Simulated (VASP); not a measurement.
# VOs (P-6m2) in VASP: notebook

The runs below take VOs through single point, with r2SCAN.

Program: VASP 6.6.1. These are calculated values, not measurements. Logs are shortened: lines on timing, memory, paths and dates and some standing lists are left out, and cuts for length are marked.

## 1. The cell of the first run

Symmetry: P-6m2, No. 187, hexagonal system. Conventional cell: a = 2.763 Å, b = 2.763 Å, c = 4.258 Å, α = 90.00°, β = 90.00°, γ = 120.00°. V (site symmetry -6m2) has 6 Os at 2.66 Å and 6 V at 2.76 Å within 3.5 Å. Within 3.5 Å of Os (site symmetry -6m2) lie 6 V at 2.66 Å and 6 Os at 2.76 Å.

## 2. Single point, r2SCAN, collinear spin, ferromagnetic start

POSCAR reads:

```
VOs
1.0
    2.7634120060      0.0000000000      0.0000000000
   -1.3817060030      2.3931849983      0.0000000000
    0.0000000000      0.0000000000      4.2580210000
V Os
1 1
Direct
    0.6666666667      0.3333333333      0.0000000000
    0.0000000000      0.0000000000      0.5000000000
```

INCAR.step1 reads:

```
PREC = Accurate
ENCUT = 520
ISMEAR = -1
SIGMA = 0.08
LREAL = F
LASPH = T
NELM = 150
ISPIN = 2
MAGMOM = 2 0
LMAXMIX = 4
NBANDS = 22
GGA = PE
ALGO = Normal
EDIFF = 1E-4
LWAVE = T
LCHARG = F
```

INCAR.step2 reads:

```
PREC = Accurate
ENCUT = 520
EDIFF = 1E-7
ISMEAR = -1
SIGMA = 0.08
LREAL = F
LASPH = T
NELM = 150
ALGO = Normal
ISIF = 2
LWAVE = F
LCHARG = T
ISPIN = 2
MAGMOM = 2 0
LORBIT = 11
LMAXMIX = 4
METAGGA = R2SCAN
LMIXTAU = T
LELF = T
LVHAR = T
NBANDS = 22
ISTART = 1
```

KPOINTS reads:

```
Automatic mesh
0
Gamma
  12 12 7
```

Potentials or basis: VASP PAW PBE potentials, release 64 (V_sv, Os).

Run with:

```console
$ cat potpaw_PBE.64/V_sv/POTCAR potpaw_PBE.64/Os/POTCAR > POTCAR
$ cp INCAR.step1 INCAR
$ mpirun -np 1 vasp_std > vasp.out
$ cp INCAR.step2 INCAR
$ mpirun -np 1 vasp_std > vasp.out
```

OUTCAR:

```text
PREC = Accurate
   ENCUT = 520
   EDIFF = 1E-7
   ISMEAR = -1
   LREAL = F
   LASPH = T
   NELM = 150
   ISIF = 2
   ISPIN = 2
   LORBIT = 11
   METAGGA = R2SCAN
   ISTART = 1

 ion  position               nearest neighbor table
   1  0.667  0.333  0.000-   2 2.66   2 2.66   2 2.66   2 2.66   2 2.66   2 2.66
   2  0.000  0.000  0.500-   1 2.66   1 2.66   1 2.66   1 2.66   1 2.66   1 2.66

  LATTYP: Found a hexagonal cell.
 ALAT       =     2.7634120060
 C/A-ratio  =     1.5408563728

  Lattice vectors:

 A1 = (   2.7634120060,   0.0000000000,   0.0000000000)
 A2 = (  -1.3817060030,   2.3931849983,   0.0000000000)
 A3 = (   0.0000000000,   0.0000000000,   4.2580210000)

Analysis of symmetry for initial positions (statically):
=====================================================================
 Subroutine PRICEL returns:
 Original cell was already a primitive cell.

 Routine SETGRP: Setting up the symmetry group for a
 hexagonal supercell.

 Subroutine GETGRP returns: Found 12 space group operations
 (whereof 12 operations were pure point group operations)
 out of a pool of 24 trial point group operations.

The static configuration has the point symmetry D_3h.

Analysis of symmetry for dynamics (positions and initial velocities):
=====================================================================
 Subroutine PRICEL returns:
 Original cell was already a primitive cell.

 Routine SETGRP: Setting up the symmetry group for a
 hexagonal supercell.

 Subroutine GETGRP returns: Found 12 space group operations
 (whereof 12 operations were pure point group operations)
 out of a pool of 24 trial point group operations.

The dynamic configuration has the point symmetry D_3h.

Analysis of structural, dynamic, and magnetic symmetry:
=====================================================================
 Subroutine PRICEL returns:
 Original cell was already a primitive cell.

 Routine SETGRP: Setting up the symmetry group for a
 hexagonal supercell.

 Subroutine GETGRP returns: Found 12 space group operations
 (whereof 12 operations were pure point group operations)
 out of a pool of 24 trial point group operations.

The overall configuration has the point symmetry D_3h.

 Subroutine INISYM returns: Found 12 space group operations
 (whereof 12 operations are pure point group operations),
 and found     1 'primitive' translations

----------------------------------------------------------------------------------------

                                     Primitive cell

  volume of cell :      28.1598

  direct lattice vectors                    reciprocal lattice vectors
     2.763412006  0.000000000  0.000000000     0.361871483  0.208926598  0.000000000
    -1.381706003  2.393184998  0.000000000     0.000000000  0.417853196  0.000000000
     0.000000000  0.000000000  4.258021000     0.000000000  0.000000000  0.234850885

  length of vectors
     2.763412006  2.763412006  4.258021000     0.417853196  0.417853196  0.234850885

  position of ions in fractional coordinates (direct lattice)
     0.666666667  0.333333333  0.000000000
     0.000000000  0.000000000  0.500000000

  ion indices of the primitive-cell ions
   primitive index   ion index
                 1           1
                 2           2

----------------------------------------------------------------------------------------

 KPOINTS: Automatic mesh

Automatic generation of k-mesh.
 Grid dimensions read from file:
 generate k-points for:   12   12    7

 Generating k-lattice:

  Cartesian coordinates                     Fractional coordinates (reciprocal lattice)
     0.030155957  0.017410550  0.000000000     0.083333333 -0.000000000  0.000000000
     0.000000000  0.034821100  0.000000000     0.000000000  0.083333333  0.000000000
     0.000000000  0.000000000  0.033550126     0.000000000  0.000000000  0.142857143

  Length of vectors
     0.034821100  0.034821100  0.033550126

  Shift w.r.t. Gamma in fractional coordinates (k-lattice)
     0.000000000  0.000000000  0.000000000

[... 43 lines left out ...]
  volume of cell :       28.16
 maximum number of plane-waves:       770
 NGX is ok and might be reduce to    24
   NGX = 11   NGY = 11   NGZ = 15

 number of electron      20.9999997 magnetization       1.3327043

 Free energy of the ion-electron system (eV)
  ---------------------------------------------------
  ext. energy  EPLUGINS =         0.00000000
  ---------------------------------------------------
  free energy    TOTEN  =       -67.24476742 eV

  energy without entropy =      -67.20902363  energy(sigma->0) =      -67.22689553

 E-fermi :   9.1198     XC(G=0): -14.5247

 val. band max:        9.1138981918   @ k =   0.4167   0.0000   0.4286
 cond. band min:       9.1201477329   @ k =   0.3333   0.0833   0.1429
 fundamental gap:      0.0062495412
 Fermi energy:         9.1198132521

 spin component 1

 k-point     1 :       0.0000    0.0000    0.0000
  band No.  band energies     occupation
      1     -58.3439      1.00000
      2     -31.0514      1.00000
      3     -30.7871      1.00000
      4     -30.7870      1.00000
      5      -0.4451      1.00000
      6       3.2154      1.00000
[... 14 lines left out ...]
     21      31.4459      0.00000
     22      31.4459      0.00000
[... 552 lines left out ...]
  band No.  band energies     occupation
      1     -58.2782      1.00000
      2     -31.1837      1.00000
      3     -31.0049      1.00000
      4     -30.8782      1.00000
      5       2.6490      1.00000
      6       4.2959      1.00000
[... 14 lines left out ...]
     21      27.3227      0.00000
     22      30.2223      0.00000

 [... further k-points ...]

 spin component 2

 k-point     1 :       0.0000    0.0000    0.0000
  band No.  band energies     occupation
      1     -56.7532      1.00000
      2     -29.5330      1.00000
      3     -29.1563      1.00000
      4     -29.1563      1.00000
      5      -0.1398      1.00000
      6       3.6939      1.00000
[... 14 lines left out ...]
     21      31.9206      0.00000
     22      31.9206      0.00000
[... 552 lines left out ...]
  band No.  band energies     occupation
      1     -56.6888      1.00000
      2     -29.5509      1.00000
      3     -29.4851      1.00000
      4     -29.2464      1.00000
      5       2.8701      1.00000
      6       4.6149      1.00000
[... 14 lines left out ...]
     21      27.7533      0.00000
     22      30.6637      0.00000

 [... further k-points ...]

------------------------ aborting loop because EDIFF is reached ----------------------------------------

  FORCE on cell =-STRESS in cart. coord.  units (eV):
  Direction    XX          YY          ZZ          XY          YZ          ZX
  --------------------------------------------------------------------------------------
  -------------------------------------------------------------------------------------
  Total       -0.0204117     -0.0204117     -0.9903570      0.0000000      0.0000000     -0.0000000
  in kB       -1.1613419     -1.1613419    -56.3472424      0.0000000      0.0000000     -0.0000000
  external PRESSURE =     -19.5566421 kB  Pullay stress =       0.0000000 kB

 VOLUME and BASIS-vectors are now :
 -----------------------------------------------------------------------------
  energy-cutoff  :      520.00
  volume of cell :       28.16
      direct lattice vectors                 reciprocal lattice vectors
     2.763412006  0.000000000  0.000000000     0.361871483  0.208926598  0.000000000
    -1.381706003  2.393184998  0.000000000     0.000000000  0.417853196  0.000000000
     0.000000000  0.000000000  4.258021000     0.000000000  0.000000000  0.234850885

 POSITION                                       TOTAL-FORCE (eV/Angst)
 -----------------------------------------------------------------------------------
      1.38171      0.79773      0.00000         0.000000      0.000000      0.000000
      0.00000      0.00000      2.12901        -0.000000      0.000000      0.000000
 -----------------------------------------------------------------------------------
    total drift:                               -0.000000      0.000000      0.000000

  FREE ENERGIE OF THE ION-ELECTRON SYSTEM (eV)
  ---------------------------------------------------
  free  energy   TOTEN  =       -67.2447674187 eV

  energy  without entropy=      -67.2090236327  energy(sigma->0) =      -67.22689553

 total charge

# of ion       s       p       d       tot
------------------------------------------
    1        2.312   6.245   3.008  11.565
    2        0.682   0.674   6.090   7.446
--------------------------------------------------
tot          2.994   6.919   9.099  19.012

 magnetization (x)

# of ion       s       p       d       tot
------------------------------------------
    1        0.023   0.047   1.227   1.297
    2       -0.010   0.045  -0.204  -0.169
--------------------------------------------------
tot          0.013   0.093   1.024   1.129
```

Run time: 4.1 min. Hardware: 1 thread of AMD EPYC 9R45 (Zen 5), shared host; peak memory 0.2 GiB.

Results:

```
Free energy                                           : -67.2448 eV
Pressure                                              : -2.0 GPa
Net moment                                            : 1.33 μB per cell
Site moments                                          : V +1.30; Os -0.17 μB
Valence electrons inside the program's atomic spheres : V 11.56; Os 7.45
```

Levels at points of the mesh, in eV from the Fermi level:
Spin up:
```tsv
k point	band 7	band 8	band 9	band 10	band 11	band 12	band 13	band 14	band 15	band 16
(0.00, 0.00, 0.00)	-2.09	-2.09	-0.81	-0.34	-0.34	-0.28	-0.28	0.82	2.31	2.31
(0.50, 0.00, 0.00)	-4.47	-2.13	-1.93	-0.82	-0.31	2.11	2.98	3.04	4.04	6.07
```
Spin down:
| k point | band 7 | band 8 | band 9 | band 10 | band 11 | band 12 | band 13 | band 14 |
| --- | --- | --- | --- | --- | --- | --- | --- | --- |
| (0.00, 0.00, 0.00) | -2.11 | -2.11 | -0.08 | -0.08 | 0.42 | 1.16 | 1.24 | 1.24 |
| (0.50, 0.00, 0.00) | -3.97 | -1.68 | -1.32 | 0.12 | 0.92 | 2.79 | 3.89 | 3.93 |

Caveat: the stress differs along the axes, from -6 to -0 GPa; the PAW data sets were made with another functional, which shifts forces and pressure a little; spin-orbit coupling is left out, which moves the levels of the heavy elements.

## 3. Single point, r2SCAN, collinear spin, ferromagnetic start (14.64 Å³/atom)

This run uses another cell than the first one, of 14.64 Å³/atom.

POSCAR reads:

```
VOs
1.0
    2.7997768605      0.0000000000      0.0000000000
   -1.3998884302      2.4246778861      0.0000000000
    0.0000000000      0.0000000000      4.3140540178
V Os
1 1
Direct
    0.6666666667      0.3333333333      0.0000000000
    0.0000000000      0.0000000000      0.5000000000
```

INCAR.step1 reads:

```
SYSTEM = VOs
  PREC = Accurate
  ENCUT = 520
  ISMEAR = -1
  SIGMA = 0.08
  LREAL = .FALSE.
  LASPH = .TRUE.
  NELM = 150
  ISPIN = 2
  MAGMOM = 2 0
  LMAXMIX = 4
  NBANDS = 22
  GGA = PE
  ALGO = Normal
  EDIFF = 1E-4
  LWAVE = .TRUE.
  LCHARG = .FALSE.
```

INCAR.step2 reads:

```
SYSTEM = VOs
  PREC = Accurate
  ENCUT = 520
  EDIFF = 1E-6
  ISMEAR = -1
  SIGMA = 0.08
  LREAL = .FALSE.
  LASPH = .TRUE.
  NELM = 150
  ALGO = Normal
  ISIF = 2
  LWAVE = .FALSE.
  LCHARG = .FALSE.
  ISPIN = 2
  MAGMOM = 2 0
  LORBIT = 11
  LMAXMIX = 4
  METAGGA = R2SCAN
  LMIXTAU = .TRUE.
  NBANDS = 22
  ISTART = 1
```

KPOINTS reads:

```
regular mesh
0
G
  12 12 7
  0 0 0
```

Potentials or basis: VASP PAW PBE potentials, release 64 (V_sv, Os).

Run with:

```console
$ cat potpaw_PBE.64/V_sv/POTCAR potpaw_PBE.64/Os/POTCAR > POTCAR
$ cp INCAR.step1 INCAR
$ mpirun -np 1 vasp_std > vasp.out
$ cp INCAR.step2 INCAR
$ mpirun -np 1 vasp_std > vasp.out
```

Run time: 3.3 min. Hardware: 1 thread of AMD EPYC 9R45 (Zen 5), shared host; peak memory 0.2 GiB.

It converged, with:

- Free energy: -67.1970 eV
- Pressure: -11.4 GPa
- Net moment: 1.41 μB per cell
- Site moments: V +1.41; Os -0.23 μB
- Valence electrons inside the program's atomic spheres: V 11.49; Os 7.33

Stress tensor (GPa, compression positive):
```
 -9.27   0.00   0.00
  0.00  -9.27   0.00
  0.00   0.00 -15.61
```

Levels at points of the mesh, in eV from the Fermi level:
Spin up:
```tsv
k point	band 7	band 8	band 9	band 10	band 11	band 12	band 13	band 14	band 15	band 16
(0.00, 0.00, 0.00)	-1.97	-1.97	-0.81	-0.39	-0.39	-0.29	-0.29	0.72	2.15	2.15
(0.50, 0.00, 0.00)	-4.33	-2.12	-1.85	-0.84	-0.35	1.92	2.80	2.82	3.77	5.74
```
Spin down:
```
           k point  band 7  band 8  band 9  band 10  band 11  band 12  band 13  band 14
(0.00, 0.00, 0.00)   -2.01   -2.01   -0.10    -0.10     0.49     1.09     1.31     1.31
(0.50, 0.00, 0.00)   -3.81   -1.59   -1.27     0.20     0.96     2.59     3.81     3.82
```

Caveat: the stress differs along the axes, from -16 to -9 GPa; the PAW data sets were made with another functional, which shifts forces and pressure a little; spin-orbit coupling is left out, which moves the levels of the heavy elements.

## 4. Single point, r2SCAN, collinear spin, ferromagnetic start (15.49 Å³/atom)

This run uses another cell than the first one, of 15.49 Å³/atom.

POSCAR reads:

```
VOs
1.0
    2.8526152646      0.0000000000      0.0000000000
   -1.4263076323      2.4704372864      0.0000000000
    0.0000000000      0.0000000000      4.3954704095
V Os
1 1
Direct
    0.6666666667      0.3333333333      0.0000000000
    0.0000000000      0.0000000000      0.5000000000
```

INCAR.step1 reads:

```
PREC = Accurate
ENCUT = 520
ISMEAR = -1
SIGMA = 0.08
LREAL = F
LASPH = T
NELM = 150
ISPIN = 2
MAGMOM = 2 0
LMAXMIX = 4
NBANDS = 22
GGA = PE
ALGO = Normal
EDIFF = 1E-4
LWAVE = T
LCHARG = F
```

INCAR.step2 reads:

```
PREC = Accurate
ENCUT = 520
EDIFF = 1E-7
ISMEAR = -1
SIGMA = 0.08
LREAL = F
LASPH = T
NELM = 150
ALGO = Normal
ISIF = 2
LWAVE = F
LCHARG = T
ISPIN = 2
MAGMOM = 2 0
LORBIT = 11
LMAXMIX = 4
METAGGA = R2SCAN
LMIXTAU = T
LELF = T
LVHAR = T
NBANDS = 22
ISTART = 1
```

KPOINTS reads:

```
regular mesh
0
Gamma
  12 12 7
```

Run with:

```console
$ cat potpaw_PBE.64/V_sv/POTCAR potpaw_PBE.64/Os/POTCAR > POTCAR
$ cp INCAR.step1 INCAR
$ mpirun -np 1 vasp_std > vasp.out
$ cp INCAR.step2 INCAR
$ mpirun -np 1 vasp_std > vasp.out
```

Wall time 5.3 min (1 thread of AMD EPYC 9R45 (Zen 5), shared host); peak memory 0.21 GiB.

Results (log left out):

```
Free energy                                           : -67.0185 eV
Pressure                                              : -21.9 GPa
Net moment                                            : 1.51 μB per cell
Site moments                                          : V +1.58; Os -0.34 μB
Valence electrons inside the program's atomic spheres : V 11.41; Os 7.18
```

Stress tensor (GPa, compression positive):
```
-19.66   0.00   0.00
  0.00 -19.66   0.00
  0.00   0.00 -26.52
```

Levels at points of the mesh, in eV from the Fermi level:
Spin up:
```
           k point  band 8  band 9  band 10  band 11  band 12  band 13  band 14  band 15
(0.00, 0.00, 0.00)   -1.79   -0.78    -0.46    -0.46    -0.30    -0.30     0.61     1.95
(0.50, 0.00, 0.00)   -2.08   -1.72    -0.86    -0.38     1.66     2.55     2.58     3.43
```
Spin down:
```
           k point  band 7  band 8  band 9  band 10  band 11  band 12  band 13  band 14
(0.00, 0.00, 0.00)   -1.89   -1.89   -0.14    -0.14     0.60     1.02     1.44     1.44
(0.50, 0.00, 0.00)   -3.58   -1.48   -1.17     0.33     1.04     2.31     3.68     3.75
```

Caveat: the stress differs along the axes, from -27 to -20 GPa; the PAW data sets were made with another functional, which shifts forces and pressure a little; spin-orbit coupling is left out, which moves the levels of the heavy elements.

## 5. Single point, r2SCAN, collinear spin, ferromagnetic start (17.60 Å³/atom)

This run uses another cell than the first one, of 17.60 Å³/atom.

POSCAR reads:

```
VOs
1.0
    2.9767953443      0.0000000000      0.0000000000
   -1.4883976721      2.5779803900      0.0000000000
    0.0000000000      0.0000000000      4.5868140766
V Os
1 1
Direct
    0.6666666667      0.3333333333      0.0000000000
    0.0000000000      0.0000000000      0.5000000000
```

INCAR.step1 reads:

```
SYSTEM = VOs
ALGO = Normal ; EDIFF = 1E-4
ENCUT = 520 ; GGA = PE
ISMEAR = -1 ; ISPIN = 2
LASPH = .TRUE. ; LCHARG = .FALSE.
LMAXMIX = 4 ; LREAL = .FALSE.
LWAVE = .TRUE. ; MAGMOM = 2 0
NBANDS = 22 ; NELM = 150
PREC = Accurate ; SIGMA = 0.08
```

INCAR.step2 reads:

```
SYSTEM = VOs
ALGO = Normal ; EDIFF = 1E-6
ENCUT = 520 ; ISIF = 2
ISMEAR = -1 ; ISPIN = 2
ISTART = 1 ; LASPH = .TRUE.
LCHARG = .FALSE. ; LMAXMIX = 4
LMIXTAU = .TRUE. ; LORBIT = 11
LREAL = .FALSE. ; LWAVE = .FALSE.
MAGMOM = 2 0 ; METAGGA = R2SCAN
NBANDS = 22 ; NELM = 150
PREC = Accurate ; SIGMA = 0.08
```

KPOINTS reads:

```
k-points
0
G
  12 12 7
  0 0 0
```

Run with:

```console
$ cat potpaw_PBE.64/V_sv/POTCAR potpaw_PBE.64/Os/POTCAR > POTCAR
$ cp INCAR.step1 INCAR
$ mpirun -np 1 vasp_std > vasp.out
$ cp INCAR.step2 INCAR
$ mpirun -np 1 vasp_std > vasp.out
```

Run time: 4.6 min. Hardware: 1 thread of AMD EPYC 9R45 (Zen 5), shared host; peak memory 0.22 GiB.

Results (log left out):

- Free energy: -66.2328 eV
- Pressure: -35.3 GPa
- Net moment: 1.78 μB per cell
- Site moments: V +2.00; Os -0.61 μB
- Valence electrons inside the program's atomic spheres: V 11.26; Os 6.89

Stress tensor (GPa, compression positive):
```
-33.13   0.00   0.00
  0.00 -33.13   0.00
  0.00   0.00 -39.55
```

Levels at points of the mesh, in eV from the Fermi level:
Spin up:
| k point | band 7 | band 8 | band 9 | band 10 | band 11 | band 12 | band 13 | band 14 | band 15 | band 16 |
| --- | --- | --- | --- | --- | --- | --- | --- | --- | --- | --- |
| (0.00, 0.00, 0.00) | -1.44 | -1.44 | -0.73 | -0.60 | -0.60 | -0.33 | -0.33 | 0.43 | 1.59 | 1.59 |
| (0.50, 0.00, 0.00) | -3.55 | -1.96 | -1.48 | -0.88 | -0.42 | 1.14 | 2.03 | 2.14 | 2.76 | 4.40 |
Spin down:
| k point | band 5 | band 6 | band 7 | band 8 | band 9 | band 10 | band 11 | band 12 | band 13 | band 14 |
| --- | --- | --- | --- | --- | --- | --- | --- | --- | --- | --- |
| (0.00, 0.00, 0.00) | -7.89 | -4.18 | -1.69 | -1.69 | -0.30 | -0.30 | 0.88 | 0.91 | 1.79 | 1.79 |
| (0.50, 0.00, 0.00) | -4.79 | -3.67 | -3.09 | -1.32 | -0.93 | 0.69 | 1.27 | 1.72 | 3.54 | 3.73 |

Caveat: the stress differs along the axes, from -40 to -33 GPa; the PAW data sets were made with another functional, which shifts forces and pressure a little; spin-orbit coupling is left out, which moves the levels of the heavy elements.

## 6. Overview

| cell | gap on the mesh (eV) | pressure (GPa) | moment (μB) |
| --- | --- | --- | --- |
| a = 2.763, b = 2.763, c = 4.258 Å, angles 90.0, 90.0, 120.0°, 2 atoms | none | -2.0 | 1.33 |
| a = 2.800, b = 2.800, c = 4.314 Å, angles 90.0, 90.0, 120.0°, 2 atoms | none | -11.4 | 1.41 |
| a = 2.853, b = 2.853, c = 4.395 Å, angles 90.0, 90.0, 120.0°, 2 atoms | none | -21.9 | 1.51 |
| a = 2.977, b = 2.977, c = 4.587 Å, angles 90.0, 90.0, 120.0°, 2 atoms | none | -35.3 | 1.78 |

Alike in all rows: task single point; level r2SCAN; potentials or basis VASP PAW PBE potentials, release 64 (V_sv, Os); spin collinear, ferromagnetic start; k mesh 12 × 12 × 7; cutoff (eV) 520; smearing fermi-dirac 0.08 eV.

Caveats: the PAW data sets were made with another functional, which shifts forces and pressure a little; spin-orbit coupling is left out, which moves the levels of the heavy elements; the stress differs along the axes, from -6 to -0 GPa (at least some runs); the stress differs along the axes, from -16 to -9 GPa (at least some runs); the stress differs along the axes, from -27 to -20 GPa (at least some runs); the stress differs along the axes, from -40 to -33 GPa (at least some runs).

Absolute energies hang on the potentials; compare differences alone.

The gap in the log of VASP goes by the Fermi energy; the results here count the filled bands.